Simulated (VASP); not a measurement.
# Ba3ZnN2O (P4/mmm) in VASP: relaxation of cell and atoms with PBEsol

Aim: the relaxation of cell and atoms of Ba3ZnN2O with PBEsol.

All numbers are computed with VASP 6.6.1; they aren't measurements. Logs are shortened: lines on timing, memory, paths and dates and some standing lists are left out, and cuts for length are marked.

### 1 The structure

Symmetry: P4/mmm, No. 123, tetragonal system. Conventional cell: a = 4.150 Å, b = 4.150 Å, c = 9.293 Å, α = 90.00°, β = 90.00°, γ = 90.00°. Ba (site symmetry 4mm) is surrounded by 1 O at 2.62 Å and 4 N at 2.94 Å. Ba (site symmetry 4/mmm) has 2 N at 2.79 Å and 4 O at 2.93 Å as nearest neighbours. Zn (site symmetry 4/mmm) has 2 N at 1.85 Å as nearest neighbours. N (site symmetry 4mm) has 1 Zn at 1.85 Å as nearest neighbours. Around O (site symmetry 4/mmm) lie 6 Ba at 2.62 to 2.93 Å.

The cell comes from a database or a generator and needn't be the stable form of this composition.

### 2 Relaxation of cell and atoms, PBEsol

Contents of INCAR:

```
SYSTEM = Ba3ZnN2O
ALGO     = Normal         ! electronic algorithm
EDIFF    = 1E-7           ! SCF threshold, eV
EDIFFG   = -0.005         ! ionic threshold
ENCUT    = 600            ! plane-wave cutoff, eV
GGA      = PS             ! functional
IBRION   = 2              ! ionic algorithm
ISIF     = 3              ! what is computed and relaxed
ISMEAR   = 0              ! smearing method
LASPH    = .True.         ! aspherical terms in the spheres
LCHARG   = .False.        ! write CHGCAR
LREAL    = .False.        ! projectors in reciprocal space
LWAVE    = .False.        ! write WAVECAR
NELM     = 100            ! most SCF steps
NSW      = 100            ! ionic steps
PREC     = Accurate       ! precision mode
SIGMA    = 0.02           ! smearing width, eV
```

Contents of KPOINTS:

```
k-points
0
Gamma
  8 8 4
  0 0 0
```

Contents of POSCAR:

```
Ba3ZnN2O
1.0
    4.1497670000      0.0000000000      0.0000000000
    0.0000000000      4.1497670000      0.0000000000
    0.0000000000      0.0000000000      9.2928310000
Ba Zn N O
3 1 2 1
Direct
    0.0000000000      0.0000000000      0.2178850000
    0.0000000000      0.0000000000      0.7821150000
    0.5000000000      0.5000000000      0.5000000000
    0.5000000000      0.5000000000      0.0000000000
    0.5000000000      0.5000000000      0.8005400000
    0.5000000000      0.5000000000      0.1994600000
    0.0000000000      0.0000000000      0.5000000000
```

Potentials or basis: VASP PAW PBE potentials, release 64 (Ba_sv, Zn, N, O).

The run is started by

```bash
cat potpaw_PBE.64/Ba_sv/POTCAR potpaw_PBE.64/Zn/POTCAR potpaw_PBE.64/N/POTCAR potpaw_PBE.64/O/POTCAR > POTCAR
mpirun -np 1 vasp_std > vasp.out
```

OUTCAR:

```text
SYSTEM = Ba3ZnN2O
   EDIFF = 1E-7
   EDIFFG = -0.005
   ENCUT = 600
   GGA = PS
   IBRION = 2
   ISIF = 3
   ISMEAR = 0
   LASPH = .True.
   LREAL = .False.
   NELM = 100
   NSW = 100
   PREC = Accurate

 ion  position               nearest neighbor table
   1  0.000  0.000  0.218-   7 2.62   6 2.94   6 2.94   6 2.94   6 2.94   4 3.57   4 3.57   4 3.57
                             4 3.57   3 3.93   3 3.93   3 3.93   3 3.93   2 4.05
   2  0.000  0.000  0.782-   7 2.62   5 2.94   5 2.94   5 2.94   5 2.94   4 3.57   4 3.57   4 3.57
                             4 3.57   3 3.93   3 3.93   3 3.93   3 3.93   1 4.05
   3  0.500  0.500  0.500-   5 2.79   6 2.79   7 2.93   7 2.93   7 2.93   7 2.93   2 3.93   2 3.93
                             1 3.93   2 3.93   1 3.93   1 3.93   2 3.93   1 3.93
   4  0.500  0.500  0.000-   5 1.85   6 1.85   1 3.57   2 3.57   1 3.57   2 3.57   1 3.57   2 3.57
                             1 3.57   2 3.57
   5  0.500  0.500  0.801-   4 1.85   3 2.79   2 2.94   2 2.94   2 2.94   2 2.94
   6  0.500  0.500  0.199-   4 1.85   3 2.79   1 2.94   1 2.94   1 2.94   1 2.94
   7  0.000  0.000  0.500-   1 2.62   2 2.62   3 2.93   3 2.93   3 2.93   3 2.93

  LATTYP: Found a simple tetragonal cell.
 ALAT       =     4.1497670000
 C/A-ratio  =     2.2393621136

  Lattice vectors:

 A1 = (   4.1497670000,   0.0000000000,   0.0000000000)
 A2 = (   0.0000000000,   4.1497670000,   0.0000000000)
 A3 = (   0.0000000000,   0.0000000000,   9.2928310000)

Analysis of symmetry for initial positions (statically):
=====================================================================
 Subroutine PRICEL returns:
 Original cell was already a primitive cell.

 Routine SETGRP: Setting up the symmetry group for a
 simple tetragonal supercell.

 Subroutine GETGRP returns: Found 16 space group operations
 (whereof 16 operations were pure point group operations)
 out of a pool of 16 trial point group operations.

The static configuration has the point symmetry D_4h.

Analysis of symmetry for dynamics (positions and initial velocities):
=====================================================================
 Subroutine PRICEL returns:
 Original cell was already a primitive cell.

 Routine SETGRP: Setting up the symmetry group for a
 simple tetragonal supercell.

 Subroutine GETGRP returns: Found 16 space group operations
 (whereof 16 operations were pure point group operations)
 out of a pool of 16 trial point group operations.

The dynamic configuration has the point symmetry D_4h.

 Subroutine INISYM returns: Found 16 space group operations
 (whereof 16 operations are pure point group operations),
 and found     1 'primitive' translations

----------------------------------------------------------------------------------------

                                     Primitive cell

  volume of cell :     160.0278

  direct lattice vectors                    reciprocal lattice vectors
     4.149767000  0.000000000  0.000000000     0.240977385  0.000000000  0.000000000
     0.000000000  4.149767000  0.000000000     0.000000000  0.240977385  0.000000000
     0.000000000  0.000000000  9.292831000     0.000000000  0.000000000  0.107609834

  length of vectors
     4.149767000  4.149767000  9.292831000     0.240977385  0.240977385  0.107609834

  position of ions in fractional coordinates (direct lattice)
     0.000000000  0.000000000  0.217885000
     0.000000000  0.000000000  0.782115000
     0.500000000  0.500000000  0.500000000
     0.500000000  0.500000000  0.000000000
     0.500000000  0.500000000  0.800540000
     0.500000000  0.500000000  0.199460000
     0.000000000  0.000000000  0.500000000

  ion indices of the primitive-cell ions
   primitive index   ion index
                 1           1
                 2           2
                 3           3
                 4           4
                 5           5
                 6           6
                 7           7

----------------------------------------------------------------------------------------

 KPOINTS: k-points

Automatic generation of k-mesh.
 Grid dimensions read from file:
 generate k-points for:    8    8    4

 Generating k-lattice:

  Cartesian coordinates                     Fractional coordinates (reciprocal lattice)
     0.030122173  0.000000000  0.000000000     0.125000000  0.000000000  0.000000000
     0.000000000  0.030122173  0.000000000     0.000000000  0.125000000  0.000000000
     0.000000000  0.000000000  0.026902458     0.000000000  0.000000000  0.250000000

  Length of vectors
     0.030122173  0.030122173  0.026902458

  Shift w.r.t. Gamma in fractional coordinates (k-lattice)
     0.000000000  0.000000000  0.000000000

 Subroutine IBZKPT returns following result:
 ===========================================

 Found     45 irreducible k-points:

 Following reciprocal coordinates:
            Coordinates               Weight
  0.000000  0.000000  0.000000      1.000000
  0.125000  0.000000  0.000000      4.000000
  0.250000  0.000000  0.000000      4.000000
  0.375000  0.000000  0.000000      4.000000
  0.500000  0.000000  0.000000      2.000000
  0.125000  0.125000  0.000000      4.000000
[... 16 lines left out ...]
  0.375000  0.125000  0.250000     16.000000
  0.500000  0.125000  0.250000      8.000000
 [... further k-points ...]
   k-points           NKPTS =     45   k-points in BZ     NKDIM =     45   number of bands    NBANDS=     34
   number of dos      NEDOS =    301   number of ions     NIONS =      7
   total plane-waves  NPLWV = 103680
   dimension x,y,z NGX =    36 NGY =   36 NGZ =   80
   dimension x,y,z NGXF=    72 NGYF=   72 NGZF=  160
   ions per type =               3   1   2   1
   NGX,Y,Z   is equivalent  to a cutoff of  14.42, 14.42, 14.31 a.u.
   NGXF,Y,Z  is equivalent  to a cutoff of  28.84, 28.84, 28.62 a.u.
 SYSTEM =  Ba3ZnN2O
   PREC   = accura    normal or accurate (medium, high low for compatibility)
   ISTART =      0    job   : 0-new  1-cont  2-samecut
   ICHARG =      2    charge: 1-file 2-atom 10-const
   ISPIN  =      1    spin polarized calculation?
   LNONCOLLINEAR =      F non collinear calculations
   LSORBIT =      F    spin-orbit coupling
   LASPH  =      T    aspherical Exc in radial PAW
   ENCUT  =  600.0 eV  44.10 Ry    6.64 a.u.   8.29  8.29 18.56*2*pi/ulx,y,z
   NELM   =    100;   NELMIN=  2; NELMDL= -5     # of ELM steps
   EDIFF  = 0.1E-06   stopping-criterion for ELM
   LREAL  =      F    real-space projection
   EDIFFG = -.5E-02   stopping-criterion for IOM
   NSW    =    100    number of steps for IOM
   IBRION =      2    ionic relax: 0-MD 1-quasi-New 2-CG
   NFREE  =      1    steps in history (QN), initial steepest desc. (CG)
   ISIF   =      3    stress and relaxation
   ISYM   =      2    0-nonsym 1-usesym 2-fastsym
   POTIM  = 0.5000    time-step for ionic-motion
   TEBEG  =    0.0;   TEEND  =   0.0 temperature during run
   PSTRESS=    0.0 pullay stress
   NELECT =      58.0000    total number of electrons
   NUPDOWN=      -1.0000    fix difference up-down
   EMIN   =  10.00;   EMAX   =-10.00  energy-range for DOS
   EFERMI =   0.00;   METHOD = LEGACY
   ISMEAR =     0;   SIGMA  =   0.02  broadening in eV -4-tet -1-fermi 0-gaus
   EFERMI_NEDOS =   21; number of points for ismear=-14 and -15
   IALGO  =     38    algorithm
   IMIX   =      4    mixing-type and parameters
     AMIX     =   0.40;   BMIX     =  1.00
     AMIX_MAG =   1.60;   BMIX_MAG =  1.00
  volume/ion in A,a.u.               =      22.86       154.27
  Fermi-wavevector in a.u.,A,eV,Ry     =   1.167219  2.205724 18.536579  1.362400
  Thomas-Fermi vector in A             =   2.303722
   LORBIT       =      0    0 simple, 1 ext, 2 COOP (PROOUT), +10 PAW based schemes
   GGA     = PS    functional components
   LHFCALC =     F    Hartree Fock is set to
   AEXX    =    0.0000 exact exchange contribution
   IVDW    =     0    specifies the selected vdW correction
   LEPSILON=     F    determine dielectric tensor
   LRPA    =     F    only Hartree local field effects (RPA)
 conjugate gradient relaxation of ions
 non-spin polarized calculation
 Gauss-broadening in eV      SIGMA  =   0.02
  energy-cutoff  :      600.00
  volume of cell :      160.03
 maximum number of plane-waves:      5374
 NGX is ok and might be reduce to    36
   NGX = 17   NGY = 17   NGZ = 37

--------------------------------------- Ionic step        1  -------------------------------------------

 number of electron      58.0000008 magnetization

 Free energy of the ion-electron system (eV)
  ---------------------------------------------------
  ext. energy  EPLUGINS =         0.00000000
  ---------------------------------------------------
  free energy    TOTEN  =       -37.75867822 eV

  energy without entropy =      -37.75867822  energy(sigma->0) =      -37.75867822

------------------------ aborting loop because EDIFF is reached ----------------------------------------

  FORCE on cell =-STRESS in cart. coord.  units (eV):
  Direction    XX          YY          ZZ          XY          YZ          ZX
  --------------------------------------------------------------------------------------
  -------------------------------------------------------------------------------------
  Total       -2.5533113     -2.5533113     -3.8567162      0.0000000      0.0000000      0.0000000
  in kB      -25.5634162    -25.5634162    -38.6129337      0.0000000      0.0000000      0.0000000
  external PRESSURE =     -29.9132553 kB  Pullay stress =       0.0000000 kB
[... 231 lines left out ...]
  energy  without entropy=      -37.8301685399  energy(sigma->0) =      -37.83016854

--------------------------------------- Ionic step        7  -------------------------------------------

 number of electron      57.9999979 magnetization

 Free energy of the ion-electron system (eV)
  ---------------------------------------------------
  ext. energy  EPLUGINS =         0.00000000
  ---------------------------------------------------
  free energy    TOTEN  =       -37.83027546 eV

  energy without entropy =      -37.83027546  energy(sigma->0) =      -37.83027546

 E-fermi :   2.8758     XC(G=0):  -9.7693

 val. band max:        2.7309319729   @ k =   0.0000   0.0000   0.5000
 cond. band min:       3.0241671436   @ k =   0.5000   0.5000   0.5000
 fundamental gap:      0.2932351707
 Fermi energy:         2.8758003255

 k-point     1 :       0.0000    0.0000    0.0000
  band No.  band energies     occupation
      1     -24.6557      2.00000
      2     -24.1719      2.00000
      3     -24.1684      2.00000
      4     -14.2611      2.00000
      5     -10.6659      2.00000
      6     -10.3293      2.00000
[... 877 lines left out ...]
     33       6.2342      0.00000
     34       6.5215      0.00000

 [... further k-points ...]
[... 5 lines left out ...]
  --------------------------------------------------------------------------------------
  -------------------------------------------------------------------------------------
  Total        0.0115074      0.0115074      0.0250025      0.0000000      0.0000000      0.0000000
  in kB        0.1209142      0.1209142      0.2627147      0.0000000      0.0000000      0.0000000
  external PRESSURE =       0.1681811 kB  Pullay stress =       0.0000000 kB
[... 22 lines left out ...]
  FREE ENERGIE OF THE ION-ELECTRON SYSTEM (eV)
  ---------------------------------------------------
  free  energy   TOTEN  =       -37.8302754621 eV

  energy  without entropy=      -37.8302754621  energy(sigma->0) =      -37.83027546

 reached required accuracy - stopping structural energy minimisation
```

It took 23 min on 1 thread of Intel Xeon Platinum 8259CL at 2.50GHz (Skylake/Cascade Lake), shared host; peak memory 0.55 GiB.

Results:

```yaml
Free_energy: -37.8303 eV
Relaxed_volume: 21.78 Å³/atom
Relaxed_cell: a = 4.080 Å, b = 4.080 Å, c = 9.159 Å, α = 90.00°, β = 90.00°, γ = 90.00°
Space_group_after_relaxing_to_0.05_Å: P4/mmm (No. 123)
Energy_gained_by_relaxing: 10.2 meV/atom
Ionic_steps: 7
Pressure_after_relaxing: 0.0 GPa
Largest_force_after_relaxing: 0.004 eV/Å
Band_gap_on_the_k_mesh: 0.29 eV, indirect (least direct gap 0.32 eV)
```

Forces in eV/Å, atoms in the order of the input:
```
Ba   0.000  0.000 -0.004
Ba   0.000  0.000  0.004
Ba   0.000  0.000  0.000
Zn   0.000  0.000  0.000
N    0.000  0.000 -0.001
N    0.000  0.000  0.001
O    0.000  0.000  0.000
```

Step by step:
```csv
step,energy change (eV),largest force (eV/Å),pressure (GPa),volume (Å³)
1,0.0000,0.2234,-2.99,160.03
2,-0.0400,0.6128,1.65,150.34
3,-0.0641,0.2682,-0.26,153.89
4,-0.0712,0.0682,0.03,152.40
5,-0.0713,0.0373,-0.01,152.58
6,-0.0715,0.0240,0.00,152.54
7,-0.0716,0.0039,0.02,152.48
```

Final structure:
```xyz
7
Lattice="4.0802 0.0000 0.0000 0.0000 4.0802 0.0000 0.0000 0.0000 9.1587" Properties=species:S:1:pos:R:3 pbc="T T T"
Ba    0.0000    0.0000    1.9904
Ba    0.0000    4.0802    7.1684
Ba    2.0401    2.0401    4.5794
Zn    2.0401    2.0401    0.0000
N     2.0401    2.0401    7.3315
N     2.0401    2.0401    1.8273
O     0.0000    0.0000    4.5794
```

Caveat: the PAW data sets were made with another functional, which shifts forces and pressure a little; spin-orbit coupling is left out, which moves the levels of the heavy elements. A k mesh can miss the band edges.
